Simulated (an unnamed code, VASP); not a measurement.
# B26P27 (V_B) in two plane-wave programs

Wanted: the spread between two codes on one cell, functional and k mesh. Of the first pair: The structure shown is the start of the unnamed-code relaxation below; VASP solves that cell, so the two are compared at the walk's first step.

Main program and level: unnamed code; plane waves, with VASP 6.6.1 beside it; r2SCAN.

**1. Starting point**

The cell holds 53 atoms: 26 B and 27 P. Its edges and angles: a = 9.912 Å, b = 9.912 Å, c = 9.912 Å, α = 60.0°, β = 60.0°, γ = 60.0°. It derives from BP (BP (F-43m)). Nearest the centre at fractional (0.667, 0.333, 0.667): P46 at 2.02 Å, P38 at 2.02 Å, P37 at 2.04 Å, P40 at 2.05 Å, B25 at 3.26 Å, B6 at 3.28 Å, B22 at 3.28 Å, B26 at 3.28 Å. The cell carries charge −2.

As a file:

```cif
data_structure
_symmetry_space_group_name_H-M 'P 1'
_symmetry_Int_Tables_number 1
_cell_length_a 9.9118
_cell_length_b 9.9118
_cell_length_c 9.9118
_cell_angle_alpha 60.000
_cell_angle_beta 60.000
_cell_angle_gamma 60.000
_cell_volume 688.56
loop_
_atom_site_label
_atom_site_type_symbol
_atom_site_fract_x
_atom_site_fract_y
_atom_site_fract_z
_atom_site_occupancy
B1 B 0.00590 0.99925 0.99636 1
B2 B 0.99514 0.00520 0.33285 1
B3 B 0.00053 0.00505 0.66606 1
B4 B 0.99781 0.33315 0.99654 1
B5 B 0.99954 0.33173 0.32957 1
B6 B 0.99600 0.33069 0.67169 1
B7 B 0.99807 0.66218 0.00141 1
B8 B 0.99802 0.66390 0.33196 1
B9 B 0.99683 0.66309 0.66841 1
B10 B 0.32745 0.00052 0.00360 1
B11 B 0.33083 0.99552 0.33709 1
B12 B 0.32819 0.99852 0.67039 1
B13 B 0.33131 0.33036 0.99893 1
B14 B 0.33822 0.33110 0.32896 1
B15 B 0.33160 0.32894 0.66750 1
B16 B 0.33786 0.66130 0.00122 1
B17 B 0.33400 0.66221 0.33181 1
B18 B 0.33316 0.66559 0.67224 1
B19 B 0.66589 0.99544 0.99991 1
B20 B 0.66945 0.99454 0.33688 1
B21 B 0.67100 0.99993 0.66114 1
B22 B 0.66135 0.33623 0.99882 1
B23 B 0.66092 0.33675 0.33318 1
B24 B 0.66096 0.66761 0.00065 1
B25 B 0.66336 0.66343 0.33861 1
B26 B 0.66286 0.66375 0.67166 1
P27 P 0.25119 0.25380 0.24414 1
P28 P 0.25222 0.25467 0.58028 1
P29 P 0.25374 0.24885 0.91136 1
P30 P 0.25370 0.57892 0.24740 1
P31 P 0.25544 0.58428 0.58010 1
P32 P 0.24533 0.58832 0.91506 1
P33 P 0.25290 0.91065 0.25071 1
P34 P 0.25381 0.91739 0.57749 1
P35 P 0.24839 0.91958 0.92043 1
P36 P 0.58459 0.24401 0.25342 1
P37 P 0.58629 0.25119 0.57725 1
P38 P 0.58111 0.24675 0.91621 1
P39 P 0.58120 0.58693 0.24524 1
P40 P 0.58318 0.58663 0.58595 1
P41 P 0.58068 0.57904 0.92093 1
P42 P 0.57810 0.91658 0.25051 1
P43 P 0.58404 0.91539 0.57869 1
P44 P 0.58136 0.91182 0.92051 1
P45 P 0.91370 0.24879 0.24809 1
P46 P 0.91612 0.24453 0.58518 1
P47 P 0.91744 0.25288 0.91904 1
P48 P 0.91263 0.58844 0.25146 1
P49 P 0.91462 0.58535 0.58797 1
P50 P 0.91282 0.58807 0.91364 1
P51 P 0.91299 0.91747 0.25547 1
P52 P 0.91880 0.91066 0.58644 1
P53 P 0.91790 0.91213 0.92174 1
```

**2. The unnamed code: relaxation, r2SCAN**

The unnamed code runs on its PAW soft_1 files.

The two programs are compared at the cell with which this relaxation starts, whose forces are those of its first step.

File input.yaml:

```yaml
crystal:
  lattice:
    - [0.0, 2.33623097, 2.33623097]
    - [2.33623097, 0.0, 2.33623097]
    - [2.33623097, 2.33623097, 0.0]
  atoms:
    - { symbol: B, position: [0.0, 0.0, 0.0] }
    - { symbol: P, position: [0.75, 0.75, 0.75] }
  supercell: [3, 3, 3]
  defects: [{ vacancy: 46 }]
total_charge: -2
basis:
  ecutwfc: 500
  xc_grid: 2
hamiltonian:
  xc: r2scan
  pseudopotentials: { kind: paw, paw: { folder: soft_1 } }
kpoints:
  mp_grid: { grid: [2, 2, 2], shift: [0.5, 0.5, 0.5] }
magnetization:
  spin_polarized: true
  initial_magnetization: 3
  spin_locking: { lock_magnetization: hard }
scf:
  occupations: { method: fixed }
  max_iter: 80
output:
  forces: true
  charged_corrections: { epsilon: 9.31, static_epsilon: 9.42 }
relax:
  f_tol: 0.02
  max_steps: 80
  random_displacement: { amplitude: 0.05, seed: 1535 }
checkpoint:
  write: "../qm2_M3.relax.run"
  compress: false
  write_wavefunctions: true
  write_every: 100000
```

The run is started by

```sh
$ dft run input.yaml --threads 8 --pin off --max-ram 15073MiB --backend cpu --events-out ev --progress --plain --runs-dir out
```

Numbers of over 12 decimals in the logs are rounded to 6 here.

Output:

```text
Warning: This run holds its total moment fixed (magnetization.spin_locking.lock_magnetization: hard) and mixes its density by anderson or broyden (scf.mixing.algorithm, typed or taken by auto). Slabs with a fixed moment have converged under broyden above another state at the same moment, at the default mixing steps and at smaller ones, and under scf.lower_state_search: standard, light or off a state that such a mixer [...]
Engine: dft, x86_64-unknown-linux-gnu
Pseudopotentials: kind: paw
Pseudopotential: B, paw, valence charge 3, recommended cutoff 500 eV (meta_gga), soft_1/B.paw
Pseudopotential: P, paw, valence charge 5, recommended cutoff 500 eV (meta_gga), soft_1/P.paw
Functional definition: r2SCAN
  parameter k0 = 0.174
  parameter k1 = 0.065
  parameter a1 = 4.9479
  exchange = r2scan_x(k0 = k0, k1 = k1, a1 = a1)
  correlation = r2scan_c
Crystal: 53 atoms, lattice volume = 688.559 Å³
Basis set: ecut = 500 eV, 17477 PW (Γ), exchange–correlation on 150×150×150 points (8 copies of the dense FFT grid, shifted against one another)
Bands: 162, of which v1, the nominal top of the filled ones, is band 108 counted from 1 (107 counted from 0)
Symmetry: 1 space group operations
k-points: 4 of 8 (time reversal used)
Non-local potential: B, projectors of the file, l = 0: 2, l = 1: 2, l = 2: 1
Non-local potential: P, projectors of the file, l = 0: 2, l = 1: 2, l = 2: 1
PAW form: soft (Blöchl's): semilocal exchange-correlation on the pseudo side does not see the compensation charge
PAW frozen core: B, regenerated for the run's functional (the file was generated under x = pbe(κ = 0.804, μ = 0.219515), c = pbe(β = 0.066725))
PAW frozen core: P, regenerated for the run's functional (the file was generated under x = pbe(κ = 0.804, μ = 0.219515), c = pbe(β = 0.066725))
PAW one-centre angular grid: B, 302 points (default); XC on 223 of its mesh's 2233 points in the sphere
PAW one-centre angular grid: P, 302 points (default); XC on 160 Gauss nodes
Initial density: superposition of atomic densities (chi_scale 0.1, normalization cell)
Starting moments: Σ|m| = 3 μB on 53 of 53 sites
Initial wavefunctions: pseudopotential atomic-orbital guess
Functional: x = r2scan, c = r2scan; τ floored in thin density (d = 2e-4 eV/Å³)
SCF iter   1: F=—  HF=-24574.398170 eV  |F-HF|=—  |Δ(HF+E_count)|=         —  Δρ=3.58e-2 (↑3.52e-2 ↓3.58e-2)  dr2=3.68e1  dr2_τ=1.07e0  dr2_m=1.08e-1  M=3.000 μB ∫|m|=3.000 μB  β_m=1.20  ethr=3.10e-3  ⟨swp⟩=5.9  Hψ=4820  notcnv=0  defer=398
preconditioner: auto → Resta (q_TF=auto, 2.247 Å⁻¹)  ε∞=4.5  [insulator: Δε(μ)=0.048 eV  Ē_g=11.042 eV  n_scr=136 (ndim 8)  ℏωp=20.7 eV  f_vac=0.000  ε∞_Penn≈4.5]
spin=Collinear: Resta preconditioning applied to the charge; magnetization (m = ρ↑ − ρ↓) channel mixes plain (no charge-response kernel on spin).
SCF iter   2: F=—  HF=-24570.235373 eV  |F-HF|=—  |Δ(HF+E_count)|=    4.16e0  Δρ=2.46e-2 (↑2.45e-2 ↓2.46e-2)  dr2=1.64e1  dr2_τ=3.37e-2  dr2_m=1.66e-3  M=3.000 μB ∫|m|=3.005 μB  β_m=1.20  ethr=3.10e-3  ⟨swp⟩=2.0  Hψ=1952  notcnv=0  defer=404  κ⁻¹=1.0e0(r=1)
SCF iter   3: F=—  HF=-24568.244929 eV  |F-HF|=—  |Δ(HF+E_count)|=    1.99e0  Δρ=9.42e-3 (↑9.28e-3 ↓9.42e-3)  dr2=2.10e0  dr2_τ=7.89e-3  dr2_m=1.47e-3  M=3.000 μB ∫|m|=3.040 μB  β_m=1.20  ethr=3.10e-3  ⟨swp⟩=2.0  Hψ=1804  notcnv=0  defer=408  κ⁻¹=6.8e-2(r=2)
SCF iter   4: F=—  HF=-24568.216589 eV  |F-HF|=—  |Δ(HF+E_count)|=   2.83e-2  Δρ=4.58e-3 (↑4.58e-3 ↓4.58e-3)  dr2=5.90e-1  dr2_τ=1.62e-3  dr2_m=2.12e-4  M=3.000 μB ∫|m|=3.033 μB  β_m=1.20  ethr=9.76e-4  ⟨swp⟩=3.0  Hψ=1594  notcnv=0  defer=417  κ⁻¹=8.9e-3(r=3)
SCF iter   5: F=—  HF=-24568.196588 eV  |F-HF|=—  |Δ(HF+E_count)|=   2.00e-2  Δρ=8.77e-4 (↑8.49e-4 ↓8.77e-4)  dr2=1.27e-2  dr2_τ=2.79e-4  dr2_m=4.66e-4  M=3.000 μB ∫|m|=3.020 μB  β_m=1.20  ethr=2.74e-4  ⟨swp⟩=3.0  Hψ=1851  notcnv=0  defer=418  κ⁻¹=2.9e-4(r=4)
SCF iter   6: F=—  HF=-24568.201773 eV  |F-HF|=—  |Δ(HF+E_count)|=   5.18e-3  Δρ=6.08e-4 (↑6.08e-4 ↓6.03e-4)  dr2=5.60e-3  dr2_τ=1.31e-4  dr2_m=1.71e-5  M=3.000 μB ∫|m|=3.027 μB  β_m=1.20  ethr=5.90e-6  ⟨swp⟩=3.0  Hψ=1802  notcnv=0  defer=420  κ⁻¹=1.2e-4(r=5)
SCF iter   7: F=—  HF=-24568.204158 eV  |F-HF|=—  |Δ(HF+E_count)|=   2.39e-3  Δρ=2.47e-4 (↑2.47e-4 ↓2.39e-4)  dr2=7.85e-4  dr2_τ=1.65e-5  dr2_m=2.83e-5  M=3.000 μB ∫|m|=3.029 μB  β_m=1.20  ethr=2.60e-6  ⟨swp⟩=3.0  Hψ=2028  notcnv=0  defer=420  κ⁻¹=2.9e-5(r=6)
[...]
k-point 2 ↑: bands = [... 104 lower, 7.0348, 7.2524, 8.0791, 8.1980, 9.7084, 10.4614, 10.5601, 10.6081, ... 50 higher]
  k-point 3 ↓: bands = [... 104 lower, 7.1106, 7.8492, 8.7385, 8.8730, 9.8066, 10.5224, 10.6328, 10.6621, ... 50 higher]
--- Relaxed structure (7 steps of the walk, 6 accepted, 0 SCFs on fresh bases) ---
  F+E_penalty+E_count = -24569.40274297 eV   max|allowed force component| = 3.934e-3 eV/Å
  atoms:
    - { symbol: B, position: [-0.000642918, -0.000486269, -5.7645408824564637e-5] }
    - { symbol: P, position: [0.248967, 0.249064, 0.250069] }
    - { symbol: B, position: [-0.000907018, -0.000656944, 0.333637] }
    - { symbol: P, position: [0.248698, 0.249336, 0.583843] }
    - { symbol: B, position: [-8.382719058850274e-5, 0.000644721, 0.665797] }
    - { symbol: P, position: [0.249674, 0.249143, 0.916304] }
    - { symbol: B, position: [-0.000502671, 0.332103, 0.000327724] }
    - { symbol: P, position: [0.249147, 0.582071, 0.250367] }
    - { symbol: B, position: [-0.000221141, 0.331415, 0.335145] }
    - { symbol: P, position: [0.249691, 0.581921, 0.583520] }
    - { symbol: B, position: [0.000104973, 0.331477, 0.666001] }
    - { symbol: P, position: [0.249786, 0.582041, 0.916452] }
    - { symbol: B, position: [-0.000915705, 0.666183, 0.000743643] }
    - { symbol: P, position: [0.249393, 0.915590, 0.249870] }
    - { symbol: B, position: [-0.000811992, 0.665647, 0.333984] }
    - { symbol: P, position: [0.249096, 0.915664, 0.583324] }
    - { symbol: B, position: [-0.000503226, 0.665839, 0.666567] }
    - { symbol: P, position: [0.249165, 0.916061, 0.916394] }
    - { symbol: B, position: [0.332808, -0.000849898, 0.000186041] }
    - { symbol: P, position: [0.582862, 0.249608, 0.249466] }
    - { symbol: B, position: [0.332399, -0.000714859, 0.333754] }
    - { symbol: P, position: [0.579436, 0.245787, 0.580092] }
    - { symbol: B, position: [0.332690, -0.000800812, 0.666980] }
    - { symbol: P, position: [0.580343, 0.247253, 0.923681] }
    - { symbol: B, position: [0.333976, 0.331583, 0.000877723] }
    - { symbol: P, position: [0.582359, 0.581931, 0.250783] }
    - { symbol: B, position: [0.332800, 0.332536, 0.333534] }
    - { symbol: P, position: [0.580284, 0.589221, 0.581650] }
    - { symbol: B, position: [0.333628, 0.331445, 0.665741] }
    - { symbol: P, position: [0.582507, 0.582049, 0.916458] }
    - { symbol: B, position: [0.332735, 0.665835, 0.000231555] }
    - { symbol: P, position: [0.582838, 0.915456, 0.249832] }
    - { symbol: B, position: [0.332764, 0.665765, 0.333584] }
    - { symbol: P, position: [0.582953, 0.915108, 0.583838] }
    - { symbol: B, position: [0.334082, 0.666509, 0.665866] }
    - { symbol: P, position: [0.582396, 0.916363, 0.916353] }
    - { symbol: B, position: [0.665136, 0.000557586, 0.000649787] }
    - { symbol: P, position: [0.915268, 0.248967, 0.250873] }
    - { symbol: B, position: [0.665865, -0.000669106, 0.333754] }
    - { symbol: P, position: [0.922703, 0.246872, 0.581442] }
    - { symbol: B, position: [0.664784, 0.000343515, 0.665581] }
    - { symbol: P, position: [0.915620, 0.249054, 0.916405] }
    - { symbol: B, position: [0.664802, 0.331580, 0.0012406] }
    - { symbol: P, position: [0.915460, 0.582206, 0.250665] }
    - { symbol: B, position: [0.664755, 0.331117, 0.334803] }
    - { symbol: P, position: [0.915552, 0.582099, 0.583452] }
    - { symbol: P, position: [0.915996, 0.582277, 0.916593] }
    - { symbol: B, position: [0.665304, 0.666162, 0.000469917] }
    - { symbol: P, position: [0.915685, 0.915628, 0.250139] }
    - { symbol: B, position: [0.665102, 0.666273, 0.334938] }
    - { symbol: P, position: [0.915275, 0.916425, 0.583393] }
    - { symbol: B, position: [0.664898, 0.666774, 0.665923] }
    - { symbol: P, position: [0.915363, 0.916303, 0.916659] }
```

It took 2.1 min on 8 threads of Intel Xeon Platinum 8375C at 2.90GHz (Ice Lake), shared host; peak memory 5.9 GiB.

**3. VASP: single point, r2SCAN, start cell, pair 1**

The same cell, functional and mesh now go to VASP, with its own data sets.

Lines of VASP's logs that name or quote its potential files are left out.

File INCAR:

```
SYSTEM = B26P27
PREC = Accurate
ENCUT = 460
EDIFF = 1E-06
NELM = 200
ISMEAR = 0
SIGMA = 0.01
LREAL = Auto
ALGO = Normal
METAGGA = R2SCAN
LASPH = .TRUE.
NELECT = 215
NBANDS = 144
ISPIN = 2
MAGMOM = 0.01 0.01 0.02 0.01 0.02 0.02 0.01 0.01 0.01 0.01 0 0 0.02 0 0.02 0.01 0.01 0.02 0.02 0 0.02 0.02 0.02 0.01 0.02 0.02 0.03 0.03 0.01 0.01 0.01 0.01 0.01 0.03 0.01 0.03 0.14 0.14 0.01 0.14 0.01 0.03 0.03 0.01 0.01 0.14 0.01 0.01 0.01 0.01 0.01 0.01 0.01
LORBIT = 11
LWAVE = .FALSE.
LCHARG = .FALSE.
ISIF = 2
ISYM = 0
NUPDOWN = 3
GGA_COMPAT = .FALSE.
LMIXTAU = .TRUE.
```

File POSCAR:

```
B26P27
1.0
    0.0000000000      7.0086929125      7.0086929125
    7.0086929125      0.0000000000      7.0086929125
    7.0086929125      7.0086929125      0.0000000000
B P
26 27
Direct
    0.0059006009      0.9992454370      0.9963625885
    0.9951428176      0.0052010411      0.3328510079
    0.0005272738      0.0050510845      0.6660619260
    0.9978135723      0.3331468548      0.9965354453
    0.9995350774      0.3317284020      0.3295745054
    0.9959979699      0.3306863389      0.6716890095
    0.9980690408      0.6621798897      0.0014143151
    0.9980171766      0.6639018228      0.3319623258
    0.9968349305      0.6630855508      0.6684125069
    0.3274532111      0.0005224940      0.0035989592
    0.3308304457      0.9955174238      0.3370891020
    0.3281895824      0.9985232625      0.6703890524
    0.3313104211      0.3303573190      0.9989321832
    0.3382182712      0.3311003962      0.3289636211
    0.3316034144      0.3289445734      0.6674988558
    0.3378608579      0.6613047622      0.0012227672
    0.3339950871      0.6622113507      0.3318088022
    0.3331576271      0.6655890846      0.6722388267
    0.6658878564      0.9954415894      0.9999059026
    0.6694495049      0.9945407795      0.3368812173
    0.6710039317      0.9999271619      0.6611444613
    0.6613549142      0.3362326656      0.9988226763
    0.6609188129      0.3367519493      0.3331833809
    0.6609554104      0.6676125718      0.0006468396
    0.6633550019      0.6634266272      0.3386050052
    0.6628608298      0.6637548624      0.6716637551
    0.2511904890      0.2537959677      0.2441426699
    0.2522244907      0.2546734494      0.5802805246
    0.2537403225      0.2488488256      0.9113579493
    0.2537032971      0.5789208560      0.2474001246
    0.2554396408      0.5842815559      0.5801026027
    0.2453332628      0.5883193274      0.9150572839
    0.2529021491      0.9106511841      0.2507085875
    0.2538148728      0.9173893878      0.5774922015
    0.2483942472      0.9195750307      0.9204316811
    0.5845913855      0.2440081940      0.2534167957
    0.5862917738      0.2511943414      0.5772511438
    0.5811098518      0.2467467931      0.9162137049
    0.5812045200      0.5869338337      0.2452444445
    0.5831763570      0.5866306387      0.5859504834
    0.5806752487      0.5790411352      0.9209331298
    0.5780968792      0.9165788229      0.2505068380
    0.5840402128      0.9153940086      0.5786860047
    0.5813644642      0.9118245128      0.9205058747
    0.9137047492      0.2487897561      0.2480890548
    0.9161243873      0.2445331136      0.5851849341
    0.9174393257      0.2528847422      0.9190383400
    0.9126268022      0.5884362536      0.2514645772
    0.9146191137      0.5853451637      0.5879693334
    0.9128239145      0.5880690667      0.9136413280
    0.9129921342      0.9174738543      0.2554728139
    0.9187997078      0.9106576761      0.5864387342
    0.9178958303      0.9121287064      0.9217354906
```

File KPOINTS:

```
Points of the shifted mesh
8
Reciprocal
 0.2500000000  0.2500000000  0.2500000000 1
 0.2500000000  0.2500000000  0.7500000000 1
 0.2500000000  0.7500000000  0.2500000000 1
 0.2500000000  0.7500000000  0.7500000000 1
 0.7500000000  0.2500000000  0.2500000000 1
 0.7500000000  0.2500000000  0.7500000000 1
 0.7500000000  0.7500000000  0.2500000000 1
 0.7500000000  0.7500000000  0.7500000000 1
```

PAW data sets: B and P (PBE family, release 64).

The run is started by

```sh
$ export OMP_NUM_THREADS=3
$ mpirun -np 1 vasp_std
```

Output:

```text
[banner, memory and clock lines left out]
running    1 mpi-ranks, on    1 nodes
[...]
Offloading initialized ...    1 GPUs detected
[...]
|                                                                             |
|               ----> ADVICE to this user running VASP <----                  |
|                                                                             |
|     You enforced a specific xc type in the INCAR file but a different       |
|     [... a line on the potential file left out ...]
|     I HOPE YOU KNOW WHAT YOU ARE DOING!                                     |
|                                                                             |

 LDA part: xc-table for (None), standard interpolation
 POSCAR, INCAR and KPOINTS ok, starting setup
[...]
entering main loop
       N       E                     dE             d eps       ncg     rms          rms(c)
DAV:   1     0.532188447101E+03    0.53219E+03   -0.89275E+04  4608   0.123E+03
DAV:   2    -0.418158307882E+03   -0.95035E+03   -0.90136E+03  5560   0.216E+02
DAV:   3    -0.483619943387E+03   -0.65462E+02   -0.64387E+02  5688   0.535E+01
DAV:   4    -0.485243082838E+03   -0.16231E+01   -0.16067E+01  5728   0.889E+00
DAV:   5    -0.485292960088E+03   -0.49877E-01   -0.49711E-01  5728   0.139E+00BRMIX: very serious problems
 the old and the new charge density differ
 old charge density:   213.00000 new  215.00000
    0.362E+01
DAV:   6    -0.437995958713E+03    0.47297E+02   -0.22064E+01  5320   0.995E+00    0.222E+01
DAV:   7    -0.437362612405E+03    0.63335E+00   -0.62328E+00  5784   0.496E+00    0.498E+00
DAV:   8    -0.437320808027E+03    0.41804E-01   -0.42519E-01  5584   0.164E+00    0.231E+00
DAV:   9    -0.437320376950E+03    0.43108E-03   -0.41655E-02  5752   0.475E-01    0.108E+00
[...]
DAV:  14    -0.437326232474E+03   -0.17869E-05   -0.10247E-05  5528   0.844E-03    0.156E-02
DAV:  15    -0.437326235797E+03   -0.33230E-05   -0.14198E-06  3464   0.307E-03    0.640E-03
DAV:  16    -0.437326235022E+03    0.77477E-06   -0.71075E-07  3112   0.242E-03
   1 F= -.43732624E+03 E0= -.43732576E+03  d E =-.956317E-03  mag=     3.0001
```

From OUTCAR (step 3):

```text
  FREE ENERGIE OF THE ION-ELECTRON SYSTEM (eV)
  ---------------------------------------------------
  free  energy   TOTEN  =      -437.3262350224 eV

  energy  without entropy=     -437.3252787057  energy(sigma->0) =     -437.32575686

 magnetization (x)
# of ion       s       p       d       tot
------------------------------------------
    1        0.004   0.002   0.000   0.006
    2        0.005   0.003   0.000   0.008
    3        0.004   0.015   0.000   0.019
    4        0.006   0.004   0.000   0.010
    5        0.005   0.017   0.000   0.022
    6        0.006   0.013   0.000   0.019
    7        0.003   0.002   0.000   0.006
    8        0.004   0.003   0.000   0.007
    9        0.003   0.003   0.000   0.006
   10        0.005   0.001   0.000   0.006
   11        0.002   0.000   0.000   0.002
   12        0.003   0.001   0.000   0.004
   13        0.005   0.017   0.000   0.022
[...]
--------------------------------------------------
tot          0.279   1.141   0.000   1.420

[... 1 further part left out ...]
```

The run ends at a pressure of -7.37 GPa, with forces up to 1.7 eV/Å.

**4. Side by side**

Known differences besides the potentials themselves: VASP starts from the moments at which the unnamed code ended; VASP keeps PBE cores, the unnamed code makes them for the functional; fixed occupations in the unnamed code, narrow Gaussian smearing in VASP; the cutoff is 500 eV in the unnamed code and 460 eV in VASP (PREC = Accurate, projectors in real space). Total energies have different zeros and are not compared.

Forces on 10 of the 53 atoms, those with the largest forces and the largest differences (eV/Å; atoms numbered as in POSCAR):

| atom | unnamed code x, y, z | VASP x, y, z |
| --- | --- | --- |
| B15 | -0.085, 0.257, 1.359 | -0.087, 0.259, 1.359 |
| P28 | -0.386, -0.313, -1.394 | -0.387, -0.315, -1.386 |
| P34 | 0.969, 0.412, -0.988 | 0.980, 0.411, -0.986 |
| P38 | 0.355, 0.404, 0.038 | 0.382, 0.424, 0.016 |
| P40 | -0.072, -0.446, -0.423 | -0.051, -0.470, -0.395 |
| P43 | 0.958, 0.802, -0.494 | 0.953, 0.798, -0.484 |
| P46 | 0.143, -0.131, 1.000 | 0.116, -0.100, 1.018 |
| P47 | -0.997, -0.914, -0.998 | -0.993, -0.914, -0.989 |
| P48 | -1.119, -0.024, -0.977 | -1.113, -0.030, -0.971 |
| P49 | -1.173, -0.558, -0.878 | -1.174, -0.556, -0.868 |

The forces differ by 8.5 meV/Å r.m.s., which is 1.5 % of the r.m.s. force of 0.583 eV/Å (both taken over all components). Moments aren't recorded for both runs of this pair, so they may hold unlike magnetic states. The cell carries a charge of -2 e against a uniform background, so its pressure also hangs on how the neutralising background is counted, and in a defect's cell a gap may be the spacing between its levels.

**5. The unnamed code: relaxation, r2SCAN**

This run makes the geometry at which the two programs are then compared.

The structure compared here is the end of the unnamed-code relaxation.

This is the run of step 2 again, met here at its other cell.

(Continued in part 2 of 2.)

[Lines on the potential files, build, host, timing and source positions are cut from VASP's logs without a mark.]

[Logs are printed without paths, hosts, clocks, repeated set-up lines and the standing remarks that a program may print on its own settings, such as how far it seeks lower states.]

[Hosts, paths, dates, database ids (printed as entryN), source tags and the programs' standing remarks are cut or masked in the printed files.]

[VASP runs that did not converge can be left out without a line of their own.]
